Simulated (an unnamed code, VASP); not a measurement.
## CaF2 in two plane-wave programs

One calculation is typed for both programs; each brings its own data sets and cutoff. How far apart do they land?

Main program and level: unnamed code; plane waves, with VASP 6.6.1 beside it; relaxation of cell and atoms at r2SCAN.

**1. The starting structure**

Symmetry: Fm-3m, No. 225, cubic system. Conventional cell: a = 5.451 Å, b = 5.451 Å, c = 5.451 Å, α = 90.00°, β = 90.00°, γ = 90.00°. Nearest to Ca lie 8 F at 2.36 Å. Nearest to F lie 4 Ca at 2.36 Å. Farther neighbours and most contacts between anions are not listed.

Structure file:

```xyz
3
Lattice="0.0000 2.7257 2.7257 2.7257 0.0000 2.7257 2.7257 2.7257 0.0000" Properties=species:S:1:pos:R:3 pbc="T T T"
Ca    2.7257    2.7257    2.7257
F     4.0886    4.0886    4.0886
F     1.3629    1.3629    1.3629
```

**2. VASP: relaxation of cell and atoms, r2SCAN**

The relaxed volume is the usual yardstick between codes: its relative difference is about their pressure difference at one cell divided by the bulk modulus.

Lines of VASP's logs that name or quote its potential files are left out.

The input, INCAR:

```
SYSTEM = CaF2
PREC = Accurate
ENCUT = 560
EDIFF = 1E-07
NELM = 100
ISMEAR = 0
SIGMA = 0.03
LREAL = .FALSE.
ALGO = Normal
METAGGA = R2SCAN
LASPH = .TRUE.
NBANDS = 18
LORBIT = 11
LWAVE = .FALSE.
LCHARG = .FALSE.
KPAR = 4
IBRION = 2
NSW = 50
ISIF = 3
EDIFFG = -0.002
```

The input, POSCAR:

```
CaF2
1.0
    0.0000000000      2.7257444170      2.7257444170
    2.7257444170      0.0000000000      2.7257444170
    2.7257444170      2.7257444170      0.0000000000
Ca F
1 2
Direct
    0.5000000000      0.5000000000      0.5000000000
    0.7500000000      0.7500000000      0.7500000000
    0.2500000000      0.2500000000      0.2500000000
```

The input, KPOINTS:

```
Automatic mesh
0
Gamma
8 8 8
0 0 0
```

The projector-augmented-wave data sets are Ca_sv and F (PBE family, release 64).

On the command line:

```bash
$ mpirun -np 4 vasp_std
```

Numbers of over 12 decimals in the logs are rounded to 6 here.

The log of the run:

```text
[banner, memory and clock lines left out]
running    4 mpi-ranks, on    1 nodes
 distrk:  each k-point on    1 cores,    4 groups
 distr:  one band on    1 cores,    1 groups

 POSCAR found type information on POSCAR CaF
 POSCAR found :  2 types and       3 ions
|                                                                             |
|               ----> ADVICE to this user running VASP <----                  |
|                                                                             |
|     You enforced a specific xc type in the INCAR file but a different       |
|     [... a line on the potential file left out ...]
|     I HOPE YOU KNOW WHAT YOU ARE DOING!                                     |
|                                                                             |

 LDA part: xc-table for (None), standard interpolation
 POSCAR, INCAR and KPOINTS ok, starting setup
 FFT: planning ... GRIDC
 FFT: planning ... GRID_SOFT
 FFT: planning ... GRID
 WAVECAR not read
 entering main loop
       N       E                     dE             d eps       ncg     rms          rms(c)
DAV:   1     0.228063720100E+03    0.22806E+03   -0.14711E+04  1044   0.147E+03
DAV:   2    -0.196896268723E+02   -0.24775E+03   -0.24094E+03  1226   0.397E+02
DAV:   3    -0.330661982253E+02   -0.13377E+02   -0.13324E+02  1440   0.942E+01
DAV:   4    -0.337616514056E+02   -0.69545E+00   -0.69470E+00  1628   0.119E+01
DAV:   5    -0.337672099592E+02   -0.55586E-02   -0.55581E-02  1366   0.121E+00    0.702E+00
DAV:   6    -0.259239065269E+02    0.78433E+01   -0.27628E+00  1390   0.158E+01    0.302E+00
DAV:   7    -0.259504111180E+02   -0.26505E-01   -0.10642E+00  1164   0.750E+00    0.203E+00
DAV:   8    -0.259882073500E+02   -0.37796E-01   -0.56454E-01  1076   0.617E+00    0.136E+00
DAV:   9    -0.259518191237E+02    0.36388E-01   -0.20816E-01  1104   0.350E+00    0.102E-01
DAV:  10    -0.259520993301E+02   -0.28021E-03   -0.53041E-03  1482   0.746E-01    0.127E-01
DAV:  11    -0.259520350297E+02    0.64300E-04   -0.24082E-03  1070   0.379E-01    0.454E-02
DAV:  12    -0.259519934539E+02    0.41576E-04   -0.20463E-04  1236   0.116E-01    0.479E-03
DAV:  13    -0.259519933467E+02    0.10718E-06   -0.11672E-05  1260   0.282E-02    0.456E-03
DAV:  14    -0.259519927419E+02    0.60479E-06   -0.13417E-06  1206   0.881E-03    0.798E-04
DAV:  15    -0.259519928225E+02   -0.80593E-07   -0.27624E-07  1050   0.377E-03
   1 F= -.25951993E+02 E0= -.25951993E+02  d E =-.259520E+02
 curvature:   0.00 expect dE= 0.000E+00 dE for cont linesearch  0.000E+00
 trial: gam= 0.00000 g(F)=  0.179E-47 g(S)=  0.787E-07 ort = 0.000E+00 (trialstep = 0.100E+01)
 search vector abs. value=  0.788E-07
 reached required accuracy - stopping structural energy minimisation
```

OUTCAR, selected parts (step 2):

```text
ion  position               nearest neighbor table
   1  0.500  0.500  0.500-   3 2.36   3 2.36   3 2.36   2 2.36   3 2.36   2 2.36   2 2.36   2 2.36

  LATTYP: Found a face centered cubic cell.
 ALAT       =     5.4514888340

 Subroutine GETGRP returns: Found 48 space group operations
 (whereof 48 operations were pure point group operations)

The static configuration has the point symmetry O_h .

 Found     29 irreducible k-points:

   k-points           NKPTS =     29   k-points in BZ     NKDIM =     29   number of bands    NBANDS=     18

   dimension x,y,z NGX =    30 NGY =   30 NGZ =   30
   dimension x,y,z NGXF=    60 NGYF=   60 NGZF=   60

   ENCUT  =  560.0 eV  41.16 Ry    6.42 a.u.   7.44  7.44  7.44*2*pi/ulx,y,z

   NELECT =      24.0000    total number of electrons

 k-points in reciprocal lattice and weights: Automatic mesh
   0.00000000  0.00000000  0.00000000       0.002
   0.12500000  0.00000000  0.00000000       0.016
   0.25000000  0.00000000  0.00000000       0.016
   0.37500000  0.00000000  0.00000000       0.016
   0.50000000  0.00000000  0.00000000       0.008
   0.12500000  0.12500000  0.00000000       0.012
   0.25000000  0.12500000  0.00000000       0.047
   0.37500000  0.12500000  0.00000000       0.047
   0.50000000  0.12500000  0.00000000       0.047
[...]
-0.37500000  0.50000000  0.12500000       0.023
  -0.25000000  0.50000000  0.25000000       0.012

 average (electrostatic) potential at core
       1 -49.7084       2 -81.2519       3 -81.2519

 E-fermi :  -1.3569

 k-point     1 :       0.0000    0.0000    0.0000
  band No.  band energies     occupation
    ...
      8      -3.6278      2.00000
      9      -3.6278      2.00000
     10      -1.7699      2.00000
     11      -1.7699      2.00000
     12      -1.7699      2.00000
     13       6.4696      0.00000
     14       8.5158      0.00000
     15       8.5158      0.00000
     16      10.6923      0.00000
     17      10.6923      0.00000
    ...

 k-point     2 :       0.1250    0.0000    0.0000
  band No.  band energies     occupation
    ...
      8      -3.5572      2.00000
      9      -3.5001      2.00000
     10      -1.9454      2.00000
     11      -1.8406      2.00000
     12      -1.8406      2.00000
     13       6.8654      0.00000
     14       8.5447      0.00000
     15       8.5447      0.00000
     16      10.5391      0.00000
     17      10.6508      0.00000
    ...

 k-point     3 :       0.2500    0.0000    0.0000
  band No.  band energies     occupation
    ...
      8      -3.3714      2.00000
      9      -3.1985      2.00000
     10      -2.3172      2.00000
     11      -2.0214      2.00000
     12      -2.0214      2.00000
     13       7.7654      0.00000
     14       8.6143      0.00000
     15       8.6143      0.00000
     16      10.2846      0.00000
     17      10.5511      0.00000
    ...

  Total       -0.0012771     -0.0012771     -0.0012771      0.0000000      0.0000000      0.0000000
  in kB       -0.0505179     -0.0505179     -0.0505179      0.0000000      0.0000000      0.0000000
  external PRESSURE =      -0.0505179 kB  Pullay stress =       0.0000000 kB

  energy-cutoff  :      560.00
  volume of cell :       40.50
      direct lattice vectors                 reciprocal lattice vectors
     0.000000000  2.725744417  2.725744417    -0.183436127  0.183436127  0.183436127
     2.725744417  0.000000000  2.725744417     0.183436127 -0.183436127  0.183436127
     2.725744417  2.725744417  0.000000000     0.183436127  0.183436127 -0.183436127

 POSITION                                       TOTAL-FORCE (eV/Angst)
 -----------------------------------------------------------------------------------
      2.72574      2.72574      2.72574        -0.000000      0.000000      0.000000
      4.08862      4.08862      4.08862         0.000000      0.000000      0.000000
      1.36287      1.36287      1.36287        -0.000000     -0.000000     -0.000000
 -----------------------------------------------------------------------------------
    total drift:                                0.000000     -0.000000      0.000000

  FREE ENERGIE OF THE ION-ELECTRON SYSTEM (eV)
  ---------------------------------------------------
  free  energy   TOTEN  =       -25.9519928225 eV

  energy  without entropy=      -25.9519928225  energy(sigma->0) =      -25.95199282

 reached required accuracy - stopping structural energy minimisation

 total charge
# of ion       s       p       d       tot
------------------------------------------
    1        2.018   5.871   0.198   8.087
    2        1.734   4.419   0.000   6.153
    3        1.734   4.419   0.000   6.153
--------------------------------------------------
tot          5.486  14.709   0.198  20.393

[... 3 further parts left out ...]
```

CONTCAR:

```
CaF2
   1.00000000000000
     0.0000000000000000    2.7257444170000000    2.7257444170000000
     2.7257444170000000    0.0000000000000000    2.7257444170000000
     2.7257444170000000    2.7257444170000000    0.0000000000000000
  Ca              F
     1     2
Direct
     0.5000000000000000    0.5000000000000000    0.5000000000000000
     0.7500000000000000    0.7500000000000000    0.7500000000000000
     0.2500000000000000    0.2500000000000000    0.2500000000000000
```

**3. The unnamed code: relaxation of cell and atoms, r2SCAN**

The unnamed code runs on its default PAW (the set named soft_2) files.

The same cell, functional, mesh and smearing now go to the unnamed code, which takes its cutoff from its data sets.

The input, input.yaml:

```yaml
crystal:
  lattice:
    - [0.0, 2.725744417, 2.725744417]
    - [2.725744417, 0.0, 2.725744417]
    - [2.725744417, 2.725744417, 0.0]
  atoms:
    - { symbol: Ca, position: [0.5, 0.5, 0.5] }
    - { symbol: F, position: [0.75, 0.75, 0.75] }
    - { symbol: F, position: [0.25, 0.25, 0.25] }
hamiltonian:
  xc: r2scan
  pseudopotentials: { kind: paw }
kpoints:
  mp_grid: { grid: [8, 8, 8] }
scf:
  occupations: { method: gaussian, width: 0.03 }
relax:
  f_tol: 0.01
  max_steps: 60
  cell: { stress_tol: 0.05 }
output:
  forces: true
  stress: true
  write_density: true
  write_potential: true
  elf: true
  volumetric_format: npy
```

On the command line:

```bash
$ dft run input.yaml --threads 4 --pin off --max-ram 9216MiB --backend cpu --events-out ev --progress --plain --runs-dir out
```

The log of the run:

```text
Engine: dft, aarch64-unknown-linux-gnu
Pseudopotentials: kind: paw
Pseudopotential: Ca, paw, valence charge 10, recommended cutoff 500 eV (meta_gga), Ca.paw
Pseudopotential: F, paw, valence charge 7, recommended cutoff 500 eV (meta_gga), F.paw
Functional definition: r2SCAN
  parameter k0 = 0.174
  parameter k1 = 0.065
  parameter a1 = 4.9479
  exchange = r2scan_x(k0 = k0, k1 = k1, a1 = a1)
  correlation = r2scan_c
Crystal: 3 atoms, lattice volume = 40.503 Å³
Basis set: ecut = 500 eV, 965 PW (Γ), exchange–correlation on 120×120×120 points (64 copies of the dense FFT grid, shifted against one another)
Bands: 16, of which v1, the nominal top of the filled ones, is band 12 counted from 1 (11 counted from 0)
Symmetry: 48 space group operations
Space group: Fm-3m (ITA 225), of the structure as read, at distance tolerance 3.4e-5 Å
k-points: 29 of 512
Non-local potential: Ca, projectors of the file, l = 0: 3, l = 1: 2, l = 2: 2
Non-local potential: F, projectors of the file, l = 0: 2, l = 1: 2, l = 2: 1
PAW form: soft (Blöchl's): semilocal exchange-correlation on the pseudo side does not see the compensation charge
PAW frozen core: Ca, regenerated for the run's functional (the file was generated under x = pbe(κ = 0.804, μ = 0.219515), c = pbe(β = 0.066725))
PAW frozen core: F, regenerated for the run's functional (the file was generated under x = pbe(κ = 0.804, μ = 0.219515), c = pbe(β = 0.066725))
PAW one-centre angular grid: Ca, 302 points (default); XC on 160 Gauss nodes
PAW one-centre angular grid: F, 302 points (default); XC on 160 Gauss nodes
Initial density: superposition of atomic densities (neutral atoms: chi_scale 0, normalization atom), corrected by the library's trained network
Initial wavefunctions: pseudopotential atomic-orbital guess
Functional: x = r2scan, c = r2scan; τ floored in thin density (d = 2e-4 eV/Å³)
SCF iter   1: F=—  HF=-3448.049129 eV  |F-HF|=—  |Δ(HF+E_count)|=         —  Δρ=1.02e-2  dr2=4.03e-2  dr2_τ=6.99e-2  ethr=1.77e-3  ⟨swp⟩=6.8  Hψ=2874  notcnv=0
preconditioner: auto → none  [insulator: Δε(μ)=8.277 eV  Ē_g=19.808 eV  σ=0.030 eV  W_gap=1.00  n_scr=14 (ndim 8)  ℏωp=27.4 eV  f_vac=0.116  D(μ)=0.00/eV (n_scr^D=0)  ε∞_Penn≈2.9]
SCF iter   2: F=—  HF=-3448.120417 eV  |F-HF|=—  |Δ(HF+E_count)|=   7.13e-2  Δρ=6.30e-3  dr2=5.22e-3  dr2_τ=1.53e-3  ethr=1.68e-4  ⟨swp⟩=3.0  Hψ=1209  notcnv=0
SCF iter   3: F=—  HF=-3448.119182 eV  |F-HF|=—  |Δ(HF+E_count)|=   1.24e-3  Δρ=1.80e-3  dr2=5.00e-4  dr2_τ=1.08e-4  ethr=2.17e-5  ⟨swp⟩=2.0  Hψ=883  notcnv=0
SCF iter   4: F=—  HF=-3448.119132 eV  |F-HF|=—  |Δ(HF+E_count)|=   4.97e-5  Δρ=4.00e-4  dr2=1.74e-5  dr2_τ=7.20e-6  ethr=2.08e-6  ⟨swp⟩=2.0  Hψ=676  notcnv=0
SCF iter   5: F=—  HF=-3448.119137 eV  |F-HF|=—  |Δ(HF+E_count)|=   4.32e-6  Δρ=3.54e-5  dr2=1.39e-7  dr2_τ=4.60e-8  ethr=7.24e-8  ⟨swp⟩=2.0  Hψ=771  notcnv=0
SCF iter   6: F=-3448.119137 eV  HF=-3448.119137 eV  |F-HF|=1.54e-10  |Δ(HF+E_count)|=   1.36e-7  Δρ=2.04e-6  dr2=5.58e-10  dr2_τ=1.44e-10  ethr=4.17e-10  ⟨swp⟩=7.0  Hψ=2458  notcnv=0
SCF 1 converged in 6 iterations: F = -3448.119137 eV  dr2 = 5.58e-10
  greatest PAW one-centre occupation: 0.995 electrons in one spin orbital (limit 2), on the Ca atom at site 0 (counted from 0), in its partial waves of l = 0
relax step   1: F+E_penalty+E_count = -3448.11913678 eV  Δ(F+E_penalty+E_count) = +0.000e0 eV  max|allowed force component| = 3.662e-18 eV/Å  Δτ_max = 0.0000 Å  P = -0.597 GPa  Ω = 40.503 Å³  (6 SCF iters, dr2 threshold 1.00e-7 eV, accepted)
[...]
relax step   2: F+E_penalty+E_count = -3448.11980649 eV  Δ(F+E_penalty+E_count) = -6.697e-4 eV  max|allowed force component| = 3.045e-17 eV/Å  Δτ_max = 0.0000 Å  P = -0.094 GPa  Ω = 40.269 Å³  energy of the carried Pulay correction = +1.642e-4 eV  (4 SCF iters, dr2 threshold 3.00e-7 eV, accepted)
[...]
relax step   3: F+E_penalty+E_count = -3448.11984921 eV  Δ(F+E_penalty+E_count) = -4.272e-5 eV  max|allowed force component| = 3.007e-17 eV/Å  Δτ_max = 0.0000 Å  P = +0.002 GPa  Ω = 40.226 Å³  energy of the carried Pulay correction = +1.946e-4 eV  (4 SCF iters, dr2 threshold 2.19e-8 eV, accepted)
[...]
relax step   4: F+E_penalty+E_count = -3448.11966890 eV  Δ(F+E_penalty+E_count) = +1.803e-4 eV  max|allowed force component| = 3.238e-17 eV/Å  Δτ_max = 0.0000 Å  P = +0.008 GPa  Ω = 40.226 Å³  stress off target by 7.58e-3 GPa  SCF on the basis re-selected at this cell (its energy is not comparable with the rows above)  (4 SCF iters)
basis re-selected at this cell: Δ(F+E_penalty+E_count) = +1.803e-4 eV, ΔP = +0.006 GPa vs the last step (what re-selecting the basis moved, of the pressure what is left beyond the Pulay correction that the steps carried, after the strain that the cell walked since its last selection, with what the two solves' SCF thresholds leave and, on support functions, any second-order correction that the steps lacked; it is no m [...]
SCF converged after 4 iterations
Free energy (F): -3448.119669 eV
Harris-Foulkes:  -3448.119669 eV  (|F-HF|=1.32e-11)
Internal energy: -3448.119669 eV  (E = F + TS)
E sigma→0 (E₀):  -3448.119669 eV
Fermi energy:    6.883787 eV
--- Per-component energies (eV) ---
  E_band       = -206.291921
  E_kinetic    = 697.096508
  E_local      = -1780.164403  (includes V_loc(G=0)·N_el)
  E_nonlocal   = 208.409957
  E_hartree    = 634.580401
  E_xc         = -297.510083
  E_vxc        = -429.500299  (∫ρ·V_xc dr)
  E_paw        = -1269.963714  (= ΣΔE_a)
  E_vpaw       = -200.192275  (= ΣTr[D̂ρ^β])
  E_aug_tail   = 0.002146  (compensation charges beyond the density's cutoff)
  E_vtau       = 28.895712  (kinetic-family band-sum trace: ∫τ·v_τ [+ j·A + Jᵃ·Aᵃ] dr)
  E_ewald      = -1640.287033
  E_core_change = -0.283448  (= ΣΔE_core)
  E_smearing   = -0.000000  (= −TS)
  E_closure    = 0.000000  (closes the sum)
  Σ components = -3448.119669   (vs F -3448.119669, Δ=0.00e0)
--- Forces (eV/Å), atoms counted from 1 ---
  atom   1  Ca     0.00000000    -0.00000000    -0.00000000
  atom   2  F     -0.00000000     0.00000000     0.00000000
  atom   3  F      0.00000000    -0.00000000    -0.00000000
  max |Σ_I F_I| component: 5.78e-18 eV/Å
--- Stress (GPa, compression-positive) ---
        0.007584       0.000000      -0.000000
        0.000000       0.007584       0.000000
       -0.000000       0.000000       0.007584
  P = ⅓ Tr σ = 0.0076 GPa (0.076 kbar)
--- Band table (eV; the first three rows and the last of 29) ---
  k-point 0: bands = [... 8 lower, 0.7326, 2.6067, 2.6067, 2.6067, 10.8999, 12.9102, 12.9102, 15.1345]
  k-point 1: bands = [... 8 lower, 0.8614, 2.4303, 2.5354, 2.5354, 11.2969, 12.9395, 12.9395, 14.9797]
  k-point 2: bands = [... 8 lower, 1.1661, 2.0564, 2.3528, 2.3528, 12.1983, 13.0099, 13.0099, 14.7234]
  k-point 28: bands = [... 8 lower, 1.8139, 1.8139, 2.5959, 2.7725, 11.9912, 13.4875, 13.8074, 13.8074]
--- Relaxed structure (3 steps of the walk, 3 accepted, 1 SCFs on fresh bases) ---
  F+E_penalty+E_count = -3448.11966890 eV   max|allowed force component| = 3.238e-17 eV/Å   (the final SCF, on the basis selected at the relaxed cell)
  cell:  # Å, volume = 40.2259 Å³
    - [0, 2.719517, 2.719517]
    - [2.719517, 0, 2.719517]
    - [2.719517, 2.719517, 0]
  atoms:
    - { symbol: Ca, position: [0.5, 0.5, 0.5] }
    - { symbol: F, position: [0.750000, 0.750000, 0.750000] }
    - { symbol: F, position: [0.25, 0.25, 0.25] }
```

Wall time 3.1 s (4 threads of Arm Neoverse V1, shared host); peak memory 0.43 GiB.

**4. Comparison**

Known differences besides the PAW data sets themselves: VASP keeps PBE cores, the unnamed code makes them for the functional; both relaxations stop at a tolerance, which leaves soft axes loose, and VASP keeps its plane-wave basis; the cutoff is 500 eV in the unnamed code and 560 eV in VASP; the unnamed code adds a Pulay correction to the stress that steers its cell, VASP none. Total energies have different zeros and are not compared.

Compared:

```
                                         quantity  unnamed  VASP  difference
                                      volume (Å³)   40.23  40.50     -0.68 %
edge a after relaxation, in the typed setting (Å)   3.846  3.855     -0.23 %
```

The walks stopped with 0.01 GPa left in the unnamed code and -0.01 GPa in VASP; each walk ends within a tolerance, so the volume difference is uncertain by about these residues over the bulk modulus, most in soft cells.

**5. Outcome**

| Quantity | Value |
| --- | --- |
| difference in volume (relaxation of cell and atoms, r2SCAN) | -0.68 % |

The difference in volume is -0.68 % (relaxation of cell and atoms, r2SCAN), within the 1.2 % picked in this series as the mark of a large difference, as far as the stopping tolerances let one tell. Differences of this kind measure data sets and numerical settings, not the functional's error against experiment.

[Lines on the potential files, build, host, timing and source positions are cut from VASP's logs without a mark.]

[Logs are printed without paths, hosts, clocks, repeated set-up lines and the standing remarks that a program may print on its own settings, such as how far it seeks lower states.]

[Hosts, paths, dates, database ids (printed as entryN), source tags and the programs' standing remarks are cut or masked in the printed files.]
